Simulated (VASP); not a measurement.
# Bi2Te3 (Tellurobismuthite): phonons from a supercell, part 2 of 3

Aim: the phonon dispersion and thermal properties of Bi2Te3 (Tellurobismuthite). The start is a cell from a database of measured crystal structures.

VASP 6.6.1; PBEsol; plane waves and PAW (Bi, Te).

So far. Step 2 (Relax the host): The run ended after 6 ionic steps, 0.004 eV below its first step, once forces and stress met EDIFFG = -0.02. The relaxed cell has a = 4.380, c = 30.272 Å (conventional setting).

### Step 3. Tight relaxation

Force constants are second derivatives, so residual forces and stress must first be far smaller than in an ordinary relaxation. Mesh differs from the relaxation before, which can move the cell too.

INCAR

```
SYSTEM = Bi2Te3
PREC = Accurate
ENCUT = 350
EDIFF = 1E-08
NELM = 120
ISMEAR = 0
SIGMA = 0.05
LREAL = .FALSE.
ALGO = Fast
GGA = PS
NBANDS = 20
LORBIT = 11
LWAVE = .FALSE.
LCHARG = .FALSE.
KPAR = 4
IBRION = 1
NSW = 30
ISIF = 3
EDIFFG = -0.002
POTIM = 0.4
```

POSCAR

```
Bi2Te3
1.0
    2.1901765071      1.2644989959     10.0907316320
   -2.1901765071      1.2644989959     10.0907316320
    0.0000000000     -2.5289979920     10.0907316320
Bi Te
2 3
Direct
    0.6002088480      0.6002088480      0.6002088480
    0.3997911520      0.3997911520      0.3997911520
    0.7904067603      0.7904067603      0.7904067603
    0.2095932397      0.2095932397      0.2095932397
    0.0000000000      0.0000000000      0.0000000000
```

KPOINTS

```
Automatic mesh
0
Gamma
7 7 7
0 0 0
```

The projector-augmented-wave data sets are Bi and Te (PBE family, release 64).

The run is started by

```console
mpirun -np 4 vasp_std
```

The program printed:

```text
[banner, memory and clock lines left out]
running    4 mpi-ranks, on    1 nodes
 distrk:  each k-point on    1 cores,    4 groups
 distr:  one band on    1 cores,    1 groups

 POSCAR found type information on POSCAR BiTe
 POSCAR found :  2 types and       5 ions
 [... a notice as in an earlier step ...]

 LDA part: xc-table for (Slater+PW92), standard interpolation
 POSCAR, INCAR and KPOINTS ok, starting setup
 FFT: planning ... GRIDC
 FFT: planning ... GRID_SOFT
 FFT: planning ... GRID
 WAVECAR not read
 entering main loop
       N       E                     dE             d eps       ncg     rms          rms(c)
DAV:   1     0.966190375631E+02    0.96619E+02   -0.78872E+03  1760   0.795E+02
DAV:   2    -0.124342570757E+02   -0.10905E+03   -0.10544E+03  2344   0.139E+02
DAV:   3    -0.203023566871E+02   -0.78681E+01   -0.77832E+01  2116   0.411E+01
DAV:   4    -0.205326759176E+02   -0.23032E+00   -0.22996E+00  2476   0.778E+00
DAV:   5    -0.205346438875E+02   -0.19680E-02   -0.19677E-02  2232   0.766E-01    0.881E+00
RMM:   6    -0.202840746825E+02    0.25057E+00   -0.38055E-01  1760   0.207E+00    0.547E+00
RMM:   7    -0.202774879769E+02    0.65867E-02   -0.15375E-01  1760   0.143E+00    0.124E+00
RMM:   8    -0.202725744839E+02    0.49135E-02   -0.14781E-02  1762   0.638E-01    0.275E-01
RMM:   9    -0.202721800665E+02    0.39442E-03   -0.40084E-03  1793   0.316E-01    0.100E-01
RMM:  10    -0.202721848330E+02   -0.47665E-05   -0.54808E-04  1816   0.124E-01    0.324E-02
RMM:  11    -0.202721809352E+02    0.38978E-05   -0.12440E-04  1842   0.590E-02    0.130E-02
RMM:  12    -0.202721804313E+02    0.50394E-06   -0.29545E-05  1999   0.272E-02    0.563E-03
RMM:  13    -0.202721800335E+02    0.39780E-06   -0.41786E-06  1976   0.976E-03    0.202E-03
RMM:  14    -0.202721801863E+02   -0.15281E-06   -0.87483E-07  1825   0.395E-03    0.156E-03
RMM:  15    -0.202721799640E+02    0.22225E-06   -0.17720E-07  1861   0.191E-03    0.151E-03
RMM:  16    -0.202721801060E+02   -0.14198E-06   -0.38202E-08  1306   0.880E-04    0.749E-04
RMM:  17    -0.202721801242E+02   -0.18209E-07   -0.76178E-09  1145   0.454E-04    0.125E-03
RMM:  18    -0.202721801098E+02    0.14385E-07   -0.32332E-09  1120   0.276E-04    0.234E-04
RMM:  19    -0.202721801019E+02    0.79001E-08   -0.37696E-10   708   0.142E-04
   1 F= -.20272180E+02 E0= -.20272179E+02  d E =-.202722E+02
 BRION: g(F)=  0.101E-03 g(S)=  0.183E-04
 bond charge predicted
       N       E                     dE             d eps       ncg     rms          rms(c)
DAV:   1    -0.202722839147E+02   -0.10380E-03   -0.15658E-03  2044   0.190E-01    0.224E-02
RMM:   2    -0.202722782094E+02    0.57053E-05   -0.95764E-05  1760   0.481E-02    0.107E-02
RMM:   3    -0.202722749180E+02    0.32914E-05   -0.13903E-05  1761   0.196E-02    0.554E-03
RMM:   4    -0.202722741257E+02    0.79233E-06   -0.24675E-06  1769   0.845E-03    0.358E-03
RMM:   5    -0.202722740176E+02    0.10812E-06   -0.56543E-07  1784   0.405E-03    0.152E-03
RMM:   6    -0.202722740610E+02   -0.43453E-07   -0.17955E-07  1888   0.210E-03    0.714E-04
RMM:   7    -0.202722740754E+02   -0.14312E-07   -0.18976E-08  1197   0.805E-04    0.604E-04
RMM:   8    -0.202722741028E+02   -0.27437E-07   -0.36804E-09  1120   0.345E-04    0.307E-04
RMM:   9    -0.202722741301E+02   -0.27262E-07   -0.12494E-09   929   0.203E-04    0.898E-05
RMM:  10    -0.202722741360E+02   -0.59374E-08   -0.25125E-10   620   0.140E-04
   2 F= -.20272274E+02 E0= -.20272273E+02  d E =-.940341E-04
 BRION: g(F)=  0.341E-04 g(S)=  0.777E-05 retain N=  1 mean eig= 2.97
 eig:   2.966
 bond charge predicted
       N       E                     dE             d eps       ncg     rms          rms(c)
DAV:   1    -0.202723552240E+02   -0.81094E-04   -0.39818E-03  1788   0.301E-01    0.369E-02
RMM:   2    -0.202723362206E+02    0.19003E-04   -0.23252E-04  1760   0.752E-02    0.174E-02
RMM:   3    -0.202723265445E+02    0.96761E-05   -0.36675E-05  1761   0.314E-02    0.861E-03
RMM:   4    -0.202723246714E+02    0.18731E-05   -0.64093E-06  1768   0.136E-02    0.586E-03
RMM:   5    -0.202723244402E+02    0.23120E-06   -0.14133E-06  1786   0.640E-03    0.227E-03
RMM:   6    -0.202723245159E+02   -0.75724E-07   -0.46565E-07  1952   0.335E-03    0.119E-03
RMM:   7    -0.202723245405E+02   -0.24659E-07   -0.54647E-08  1474   0.130E-03    0.107E-03
RMM:   8    -0.202723245763E+02   -0.35739E-07   -0.69227E-09  1139   0.480E-04    0.633E-04
RMM:   9    -0.202723246350E+02   -0.58749E-07   -0.33350E-09  1125   0.298E-04    0.212E-04
RMM:  10    -0.202723246483E+02   -0.13257E-07   -0.10583E-09   899   0.187E-04    0.224E-04
RMM:  11    -0.202723246394E+02    0.89158E-08   -0.65196E-11   533   0.119E-04
   3 F= -.20272325E+02 E0= -.20272323E+02  d E =-.505034E-04
 BRION: g(F)=  0.306E-06 g(S)=  0.128E-06 retain N=  1 mean eig= 3.61
 eig:   3.608
 reached required accuracy - stopping structural energy minimisation
```

The job ended after 7 min (4 MPI ranks of Intel Xeon Platinum 8488C (Sapphire Rapids), shared host; peak memory 2.6 GiB).

Parts of OUTCAR (step 3):

```text
  LATTYP: Found a trigonal (rhomboedric) cell.
 ALAT       =    10.4028215265
 COS(alpha) =     0.9113485318

The static configuration has the point symmetry D_3d.

 Found     44 irreducible k-points:

   k-points           NKPTS =     44   k-points in BZ     NKDIM =     44   number of bands    NBANDS=     20

   ENCUT  =  350.0 eV  25.72 Ry    5.07 a.u.  15.87 15.87 15.87*2*pi/ulx,y,z

   NELECT =      28.0000    total number of electrons

 E-fermi :   5.8127

 k-point     1 :       0.0000    0.0000    0.0000
  band No.  band energies     occupation
    ...
     10       3.9705      2.00000
     11       3.9705      2.00000
     12       4.8186      2.00000
     13       4.8186      2.00000
     14       5.7142      1.99467
     15       5.9112      0.00533
     16       6.3249      0.00000
     17       6.3249      0.00000
     18       7.6268      0.00000
     19       7.8324      0.00000
    ...

 k-point     2 :       0.1429    0.0000   -0.0000
  band No.  band energies     occupation
    ...
     10       4.0264      2.00000
     11       4.3383      2.00000
     12       4.5715      2.00000
     13       4.7419      2.00000
     14       5.0622      2.00000
     15       6.9228      0.00000
     16       7.0116      0.00000
     17       7.0877      0.00000
     18       7.5852      0.00000
     19       7.7141      0.00000
    ...

  Total       -0.0001586     -0.0001586     -0.0040657      0.0000000      0.0000000      0.0000000
  in kB       -0.0015139     -0.0015139     -0.0388056      0.0000000      0.0000000      0.0000000
  external PRESSURE =      -0.0139445 kB  Pullay stress =       0.0000000 kB

  energy-cutoff  :      350.00
  volume of cell :      167.86
      direct lattice vectors                 reciprocal lattice vectors
     2.191696431  1.265376524 10.087832464     0.228133784  0.131713102  0.033043108
    -2.191696431  1.265376524 10.087832464    -0.228133784  0.131713102  0.033043108
    -0.000000000 -2.530753049 10.087832464     0.000000000 -0.263426203  0.033043108

 POSITION                                       TOTAL-FORCE (eV/Angst)
 -----------------------------------------------------------------------------------
     -0.00000     -0.00000     18.16151        -0.000000     -0.000000      0.001951
     -0.00000     -0.00000     12.10199         0.000000      0.000000     -0.001951
     -0.00000     -0.00000     23.91846        -0.000000     -0.000000      0.000395
     -0.00000     -0.00000      6.34503         0.000000      0.000000     -0.000395
      0.00000     -0.00000      0.00000        -0.000000      0.000000      0.000000
 -----------------------------------------------------------------------------------
    total drift:                               -0.000000     -0.000000      0.000000

  FREE ENERGIE OF THE ION-ELECTRON SYSTEM (eV)
  ---------------------------------------------------
  free  energy   TOTEN  =       -20.2723246394 eV

  energy  without entropy=      -20.2723212470  energy(sigma->0) =      -20.27232294

 total charge
# of ion       s       p       d       tot
------------------------------------------
    1        1.798   1.630   0.128   3.557
    2        1.798   1.630   0.128   3.557
    3        1.408   1.903   0.026   3.337
    4        1.408   1.903   0.026   3.337
    5        1.388   1.966   0.024   3.378
--------------------------------------------------
tot          7.801   9.033   0.332  17.166

[... 3 parts as in an earlier step ...]

[... 7 further parts left out ...]
```

CONTCAR:

```
Bi2Te3
   1.00000000000000
     2.1916964308065698    1.2653765242611497   10.0878324641584847
    -2.1916964308065698    1.2653765242611497   10.0878324641584847
    -0.0000000000000000   -2.5307530487223806   10.0878324641584758
  Bi              Te
     2     3
Direct
     0.6001126631816632    0.6001126631816632    0.6001126631816632
     0.3998873368183369    0.3998873368183369    0.3998873368183369
     0.7903403490193002    0.7903403490193002    0.7903403490193002
     0.2096596509806997    0.2096596509806997    0.2096596509806997
     0.0000000000000000    0.0000000000000000    0.0000000000000000
```

Little changed from the start: no atom moved by 0.005 Å and no cell edge by 0.1 %.

This step gave:

```yaml
fermi_energy: 5.813 eV
pressure: -0.001394 GPa
gap_on_the_k_mesh: 0.1970 eV
least_direct_gap_on_the_k_mesh: 0.1970 eV
```

The run ended after 3 ionic steps, 0.000 eV below its first step, once forces and stress met EDIFFG = -0.002.

[end of part 2 of 3]

[Lines on the potential files, build, host, timing and source positions are cut from VASP's logs without a mark.]

[Logs are printed without paths, hosts, clocks, repeated set-up lines and the standing remarks that a program may print on its own settings, such as how far it seeks lower states.]

[Hosts, paths, dates, database ids (printed as entryN), source tags and the programs' standing remarks are cut or masked in the printed files.]

[Runs that stopped without an error message from VASP are left out.]
